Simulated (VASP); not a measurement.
# TiO2 (Anatase): the relaxed cell at several levels, part 2 of 4

How close do the usual functionals, with and without dispersion, come to the cell of TiO2 (Anatase)? The start is a cell from a database of measured crystal structures.

VASP 6.6.1, plane waves and PAW; the level of theory is named at each step.

So far. Step 2 (Relaxation with LDA): It ends with forces under 0.001 eV/Å and a pressure of 0.10 GPa. The volume lies -2.5 % from that of the database's start, which holds the thermal and zero-point expansion of its experiment. The conventional cell has a = 3.747 and c = 9.461 Å.

**3. Relaxation with PBEsol**

This step: PBEsol; plane waves and PAW (Ti_sv, O) (VASP 6.6.1).

PBEsol restores the gradient expansion of exchange and is tuned for the cells of solids.

INCAR

```
SYSTEM = TiO2
PREC = Accurate
ENCUT = 560
EDIFF = 1E-06
NELM = 100
ISMEAR = -1
SIGMA = 0.05
LREAL = .FALSE.
ALGO = Normal
GGA = PS
NBANDS = 30
LASPH = .TRUE.
LORBIT = 11
LWAVE = .FALSE.
LCHARG = .FALSE.
KPAR = 4
IBRION = 2
NSW = 60
ISIF = 3
EDIFFG = -0.01
```

POSCAR

```
TiO2
1.0
   -1.8921000000      1.8921000000      4.7573000000
    1.8921000000     -1.8921000000      4.7573000000
    1.8921000000      1.8921000000     -4.7573000000
Ti O
2 4
Direct
    0.0000000000      0.0000000000      0.0000000000
    0.7500000000      0.2500000000      0.5000000000
    0.2081000000      0.2081000000      0.0000000000
    0.9581000000      0.4581000000      0.5000000000
    0.5419000000      0.0419000000      0.5000000000
    0.7919000000      0.7919000000      0.0000000000
```

KPOINTS

```
Automatic mesh
0
Gamma
7 7 7
0 0 0
```

PAW data sets: Ti_sv and O (PBE family, release 64).

Command:

```bash
> mpirun -np 4 vasp_std
```

Output:

```text
[banner, memory and clock lines left out]
running    4 mpi-ranks, on    1 nodes
 distrk:  each k-point on    1 cores,    4 groups
 distr:  one band on    1 cores,    1 groups

 POSCAR found type information on POSCAR TiO
 POSCAR found :  2 types and       6 ions
 [... a notice as in an earlier step ...]

 LDA part: xc-table for (Slater+PW92), standard interpolation
 POSCAR, INCAR and KPOINTS ok, starting setup
 FFT: planning ... GRIDC
 FFT: planning ... GRID_SOFT
 FFT: planning ... GRID
 WAVECAR not read
 entering main loop
       N       E                     dE             d eps       ncg     rms          rms(c)
DAV:   1     0.691968860870E+03    0.69197E+03   -0.25737E+04  2400   0.196E+03
DAV:   2     0.430470193489E+02   -0.64892E+03   -0.61690E+03  2622   0.564E+02
DAV:   3    -0.671929321748E+02   -0.11024E+03   -0.10760E+03  3544   0.210E+02
DAV:   4    -0.722847765166E+02   -0.50918E+01   -0.50856E+01  3484   0.460E+01
DAV:   5    -0.724886600607E+02   -0.20388E+00   -0.20384E+00  3228   0.748E+00    0.321E+01
DAV:   6    -0.566906532470E+02    0.15798E+02   -0.97569E+01  3160   0.964E+01    0.116E+01
DAV:   7    -0.564017700656E+02    0.28888E+00   -0.14327E+01  3138   0.308E+01    0.863E+00
DAV:   8    -0.563835297129E+02    0.18240E-01   -0.33701E+00  2908   0.187E+01    0.397E+00
DAV:   9    -0.562151333260E+02    0.16840E+00   -0.10221E+00  2946   0.973E+00    0.997E-01
DAV:  10    -0.562257236216E+02   -0.10590E-01   -0.10622E-01  2842   0.247E+00    0.551E-01
DAV:  11    -0.562202103636E+02    0.55133E-02   -0.30320E-02  2810   0.115E+00    0.919E-02
DAV:  12    -0.562204105890E+02   -0.20023E-03   -0.23891E-03  2654   0.524E-01    0.142E-01
DAV:  13    -0.562202757132E+02    0.13488E-03   -0.38985E-04  2916   0.205E-01    0.391E-02
DAV:  14    -0.562202714807E+02    0.42325E-05   -0.10601E-04  3326   0.975E-02    0.137E-02
DAV:  15    -0.562202721096E+02   -0.62885E-06   -0.16538E-05  3158   0.395E-02    0.612E-03
DAV:  16    -0.562202720062E+02    0.10341E-06   -0.57521E-07  1338   0.729E-03
   1 F= -.56220272E+02 E0= -.56220272E+02  d E =-.562203E+02
 curvature:   0.00 expect dE= 0.000E+00 dE for cont linesearch  0.000E+00
 trial: gam= 0.00000 g(F)=  0.273E-04 g(S)=  0.170E-02 ort = 0.000E+00 (trialstep = 0.100E+01)
 search vector abs. value=  0.173E-02
 bond charge predicted
       N       E                     dE             d eps       ncg     rms          rms(c)
DAV:   1    -0.562286248470E+02   -0.83527E-02   -0.35282E-01  2704   0.613E+00    0.756E-01
DAV:   2    -0.562228365205E+02    0.57883E-02   -0.28329E-02  2738   0.165E+00    0.356E-01
DAV:   3    -0.562207851225E+02    0.20514E-02   -0.10916E-02  2898   0.713E-01    0.111E-01
DAV:   4    -0.562207335861E+02    0.51536E-04   -0.20681E-03  3672   0.285E-01    0.887E-02
DAV:   5    -0.562207610161E+02   -0.27430E-04   -0.15066E-04  2702   0.117E-01    0.480E-02
DAV:   6    -0.562208160297E+02   -0.55014E-04   -0.14566E-04  4202   0.733E-02    0.252E-02
DAV:   7    -0.562208193234E+02   -0.32937E-05   -0.10910E-05  2592   0.308E-02    0.106E-02
DAV:   8    -0.562208206302E+02   -0.13067E-05   -0.23831E-06  2016   0.146E-02    0.165E-03
DAV:   9    -0.562208208282E+02   -0.19806E-06   -0.30234E-07  1200   0.391E-03
   2 F= -.56220821E+02 E0= -.56220821E+02  d E =-.548822E-03
[...]
3 F= -.56220919E+02 E0= -.56220919E+02  d E =-.647158E-03
[...]
4 F= -.56221039E+02 E0= -.56221039E+02  d E =-.120053E-03
[...]
5 F= -.56221039E+02 E0= -.56221039E+02  d E =-.120261E-03
[...]
6 F= -.56221190E+02 E0= -.56221190E+02  d E =-.150956E-03
 ZBRENT: can't locate minimum, use default step
 trial-energy change:   -0.000151  1 .order   -0.000153   -0.000172   -0.000134
 step:   3.5456(harm=  4.0190)  dis= 0.00606  next Energy=   -56.221430 (dE=-0.391E-03)
 bond charge predicted
       N       E                     dE             d eps       ncg     rms          rms(c)
DAV:   1    -0.562216969686E+02   -0.50613E-03   -0.53813E-01  2400   0.552E+00    0.294E-01
DAV:   2    -0.562219038781E+02   -0.20691E-03   -0.17347E-02  2650   0.937E-01    0.170E-01
DAV:   3    -0.562213770892E+02    0.52679E-03   -0.19413E-03  2792   0.354E-01    0.482E-02
DAV:   4    -0.562213658388E+02    0.11250E-04   -0.25411E-04  3558   0.112E-01    0.374E-02
DAV:   5    -0.562213622326E+02    0.36061E-05   -0.26361E-05  3024   0.523E-02    0.196E-02
DAV:   6    -0.562213618325E+02    0.40015E-06   -0.64918E-06  2592   0.207E-02
   7 F= -.56221362E+02 E0= -.56221362E+02  d E =-.322407E-03
 curvature:  -3.55 expect dE=-0.282E-04 dE for cont linesearch -0.113E-05
 trial: gam= 0.00000 g(F)=  0.349E-05 g(S)=  0.446E-05 ort =-0.106E-04 (trialstep = 0.142E+01)
 search vector abs. value=  0.795E-05
 reached required accuracy - stopping structural energy minimisation
```

Elapsed: 86 s, on 4 MPI ranks of Intel Xeon 6975P-C (Granite Rapids), shared host; peak memory 1.2 GiB.

From OUTCAR (step 3):

```text
 Found     40 irreducible k-points:

   NELECT =      48.0000    total number of electrons

 E-fermi :   4.3081

 k-point     1 :       0.0000    0.0000    0.0000
  band No.  band energies     occupation
    ...
     20       2.5005      2.00000
     21       2.5059      2.00000
     22       2.5059      2.00000
     23       2.8184      2.00000
     24       2.8184      2.00000
     25       5.3704      0.00000
     26       6.1151      0.00000
     27       7.3105      0.00000
     28       7.3105      0.00000
     29       7.3332      0.00000
    ...

 k-point     2 :       0.1429    0.0000    0.0000
  band No.  band energies     occupation
    ...
     20       2.0625      2.00000
     21       2.3516      2.00000
     22       2.5051      2.00000
     23       2.5736      2.00000
     24       2.8384      2.00000
     25       5.8251      0.00000
     26       6.1979      0.00000
     27       6.8396      0.00000
     28       7.0291      0.00000
     29       7.2522      0.00000
    ...

  Total       -0.0137585     -0.0137585      0.0132606      0.0000000     -0.0000000      0.0000000
  in kB       -0.3237911     -0.3237911      0.3120728      0.0000000     -0.0000000      0.0000000
  external PRESSURE =      -0.1118365 kB  Pullay stress =       0.0000000 kB

  energy-cutoff  :      560.00
  volume of cell :       68.08
      direct lattice vectors                 reciprocal lattice vectors
    -1.886579081  1.886579081  4.781966929     0.000000000  0.265029971  0.104559485
     1.886579081 -1.886579081  4.781966929     0.265029971  0.000000000  0.104559485
     1.886579081  1.886579081 -4.781966929     0.265029971  0.265029971  0.000000000

 POSITION                                       TOTAL-FORCE (eV/Angst)
 -----------------------------------------------------------------------------------
      0.00000      0.00000      0.00000         0.000000      0.000000      0.000000
     -0.00000      1.88658      2.39098         0.000000      0.000000      0.000000
      0.00000      0.00000      1.98434         0.000000     -0.000000      0.004252
     -0.00000      1.88658      4.37532        -0.000000      0.000000      0.004252
      0.00000      1.88658      0.40664        -0.000000      0.000000     -0.004252
      0.00000      0.00000      7.57960         0.000000     -0.000000     -0.004252
 -----------------------------------------------------------------------------------
    total drift:                                0.000000      0.000000     -0.000000

  FREE ENERGIE OF THE ION-ELECTRON SYSTEM (eV)
  ---------------------------------------------------
  free  energy   TOTEN  =       -56.2213618325 eV

  energy  without entropy=      -56.2213618324  energy(sigma->0) =      -56.22136183

 total charge
# of ion       s       p       d       tot
------------------------------------------
    1        2.229   6.307   1.769  10.305
    2        2.229   6.307   1.769  10.305
    3        1.565   3.490   0.000   5.054
    4        1.565   3.490   0.000   5.054
    5        1.565   3.490   0.000   5.054
    6        1.565   3.490   0.000   5.054
--------------------------------------------------
tot         10.718  26.573   3.538  40.828

[... 9 parts as in an earlier step ...]

[... 5 further parts left out ...]
```

The PAW data sets were made with PBE, which is usual practice but a small mismatch for other functionals.

The steps of the relaxation:

```
step  energy less that of the first step (eV)  largest force (eV/Å)  pressure (GPa)  volume (Å³)
   1                                   0.0000                0.0119           -0.41        68.13
   2                                  -0.0005                0.0164            0.42        67.84
   3                                  -0.0006                0.0083            0.19        67.92
   4                                  -0.0008                0.0324           -0.05        68.00
   5                                  -0.0008                0.0312           -0.05        67.99
   6                                  -0.0009                0.0224           -0.05        68.01
   7                                  -0.0011                0.0043           -0.01        68.08
```

```
conventional cell, symmetrised  before  after  change
                         a (Å)   3.784  3.773  -0.3 %
                         b (Å)   3.784  3.773  -0.3 %
                         c (Å)   9.515  9.564  +0.5 %
              volume (Å³/atom)   11.35  11.35  -0.1 %
```

Final coordinates:

```
Ti O
1.0
    -1.88658    1.88658    4.78197
     1.88658   -1.88658    4.78197
     1.88658    1.88658   -4.78197
Ti O
2 4
Direct
  0.00000 0.00000 0.00000
  0.75000 0.25000 0.50000
  0.20748 0.20748 0.00000
  0.95748 0.45748 0.50000
  0.54252 0.04252 0.50000
  0.79252 0.79252 0.00000
```

This step gave:

- free energy (TOTEN): -56.2214 eV
- Fermi energy: 4.308 eV
- pressure: -0.01118 GPa
- SCF cycles over all ionic steps: 52
- gap on the k-mesh: 2.079 eV
- least direct gap on the k-mesh: 2.415 eV

It ends at 11.35 Å³/atom, -0.1 % from the start, with -0.01 GPa left. The conventional cell has a = 3.773 and c = 9.564 Å.

**4. Relaxation with PBE**

This step: PBE; plane waves and PAW (Ti_sv, O) (VASP 6.6.1).

PBE, the usual starting point, adds the gradient of the density.

INCAR, as its differences from that of step 3:

```diff
@@ -9,3 +9,3 @@
 ALGO = Normal
-GGA = PS
+GGA = PE
 NBANDS = 30
```

POSCAR is that of step 3.

KPOINTS is that of step 3.

Command:

```bash
> mpirun -np 4 vasp_std
```

Output:

```text
[banner, memory and clock lines left out]
running    4 mpi-ranks, on    1 nodes
[...]
LDA part: xc-table for (Slater+PW92), standard interpolation
 POSCAR, INCAR and KPOINTS ok, starting setup
[...]
entering main loop
       N       E                     dE             d eps       ncg     rms          rms(c)
DAV:   1     0.698392374822E+03    0.69839E+03   -0.25815E+04  2400   0.197E+03
DAV:   2     0.442171682616E+02   -0.65418E+03   -0.62199E+03  2654   0.565E+02
DAV:   3    -0.657508024959E+02   -0.10997E+03   -0.10739E+03  3484   0.210E+02
DAV:   4    -0.708100443489E+02   -0.50592E+01   -0.50533E+01  3508   0.461E+01
[...]
DAV:  14    -0.538288171630E+02   -0.81578E-05   -0.70149E-05  3336   0.714E-02    0.163E-02
DAV:  15    -0.538288151788E+02    0.19842E-05   -0.21853E-05  3042   0.437E-02    0.296E-03
DAV:  16    -0.538288151899E+02   -0.11168E-07   -0.93056E-07  1380   0.108E-02
   1 F= -.53828815E+02 E0= -.53828815E+02  d E =-.538288E+02
[... from here on, the cycles between the ionic steps are left out ...]
   2 F= -.53809815E+02 E0= -.53809815E+02  d E =0.189999E-01
   3 F= -.53861220E+02 E0= -.53861220E+02  d E =-.324053E-01
   4 F= -.53861219E+02 E0= -.53861219E+02  d E =-.324035E-01
   5 F= -.53862297E+02 E0= -.53862297E+02  d E =-.107857E-02
   6 F= -.53862834E+02 E0= -.53862834E+02  d E =-.161517E-02
   7 F= -.53863537E+02 E0= -.53863537E+02  d E =-.703414E-03
   8 F= -.53864620E+02 E0= -.53864620E+02  d E =-.178610E-02
   9 F= -.53864656E+02 E0= -.53864656E+02  d E =-.182177E-02
  10 F= -.53864797E+02 E0= -.53864797E+02  d E =-.141368E-03
  11 F= -.53864876E+02 E0= -.53864876E+02  d E =-.220369E-03
[...]
reached required accuracy - stopping structural energy minimisation
```

Wall time 2.5 min (4 MPI ranks); peak memory 1.2 GiB.

OUTCAR, selected parts (step 4):

```text
  Total       -0.0015702     -0.0015702      0.0222944      0.0000000      0.0000000      0.0000000
  in kB       -0.0358296     -0.0358296      0.5087177      0.0000000      0.0000000      0.0000000
  external PRESSURE =       0.1456862 kB  Pullay stress =       0.0000000 kB

 POSITION                                       TOTAL-FORCE (eV/Angst)
 -----------------------------------------------------------------------------------
      0.00000      0.00000      0.00000         0.000000      0.000000      0.000000
     -0.00000      1.90125      2.42805         0.000000      0.000000      0.000000
      0.00000      0.00000      2.00472        -0.000000     -0.000000      0.005329
      0.00000      1.90125      4.43277        -0.000000     -0.000000      0.005329
     -0.00000      1.90125      0.42334        -0.000000     -0.000000     -0.005329
      0.00000      0.00000      7.70750         0.000000      0.000000     -0.005329
 -----------------------------------------------------------------------------------
    total drift:                               -0.000000      0.000000      0.000000

  FREE ENERGIE OF THE ION-ELECTRON SYSTEM (eV)
  ---------------------------------------------------
  free  energy   TOTEN  =       -53.8648759838 eV

  energy  without entropy=      -53.8648759838  energy(sigma->0) =      -53.86487598

[... 2 parts as in an earlier step ...]

[... 2 further parts left out ...]
[key lines of the parts left out:]
E-fermi :   4.1713
```

Relaxation path:

```
step  energy less that of the first step (eV)  largest force (eV/Å)  pressure (GPa)  volume (Å³)
   1                                   0.0000                0.1243            5.80        68.13
   2                                   0.0190                0.3257           -6.45        72.26
   3                                  -0.0324                0.0904            0.02        69.92
   4                                  -0.0324                0.0863            0.12        69.88
   5                                  -0.0335                0.0456            0.10        69.97
   6                                  -0.0340                0.0142            0.01        70.09
   7                                  -0.0347                0.0108           -0.09        70.15
   8                                  -0.0358                0.0002           -0.37        70.32
   9                                  -0.0358                0.0023           -0.41        70.35
  10                                  -0.0360                0.0097            0.25        70.13
  11                                  -0.0361                0.0053            0.01        70.21
```

```
conventional cell, symmetrised  before  after  change
                         a (Å)   3.784  3.803  +0.5 %
                         b (Å)   3.784  3.803  +0.5 %
                         c (Å)   9.515  9.712  +2.1 %
              volume (Å³/atom)   11.35  11.70  +3.1 %
```

The atoms that moved most (Å, as changes of fractional coordinates times the final cell):

```
atom     dx     dy      dz  length
  O3  0.000  0.000  -0.016   0.016
  O4  0.000  0.000  -0.016   0.016
  O5  0.000  0.000   0.016   0.016
  O6  0.000  0.000   0.016   0.016
```

The relaxed structure:

```xyz
6
Lattice="-1.9013 1.9013 4.8561 1.9013 -1.9013 4.8561 1.9013 1.9013 -4.8561" Properties=species:S:1:pos:R:3 pbc="T T T"
Ti    0.0000    0.0000    0.0000
Ti    0.0000    1.9013    2.4281
O     0.0000    0.0000    2.0047
O     0.0000    1.9013    4.4328
O     0.0000    1.9013    0.4233
O     0.0000    0.0000    7.7075
```

It ends at 11.70 Å³/atom, +3.1 % from the start, with 0.01 GPa left. The conventional cell has a = 3.803 and c = 9.712 Å.

[end of part 2 of 4]

[Lines on the potential files, build, host, timing and source positions are cut from VASP's logs without a mark.]

[Logs are printed without paths, hosts, clocks, repeated set-up lines and the standing remarks that a program may print on its own settings, such as how far it seeks lower states.]

[Hosts, paths, dates, database ids (printed as entryN), source tags and the programs' standing remarks are cut or masked in the printed files.]

[A measured line is paired with the nearest computed mode of its activity, which favours agreement.]

[In band tables of VASP the shares of atoms and orbitals are scaled to a sum of 1 inside the atoms' spheres.]
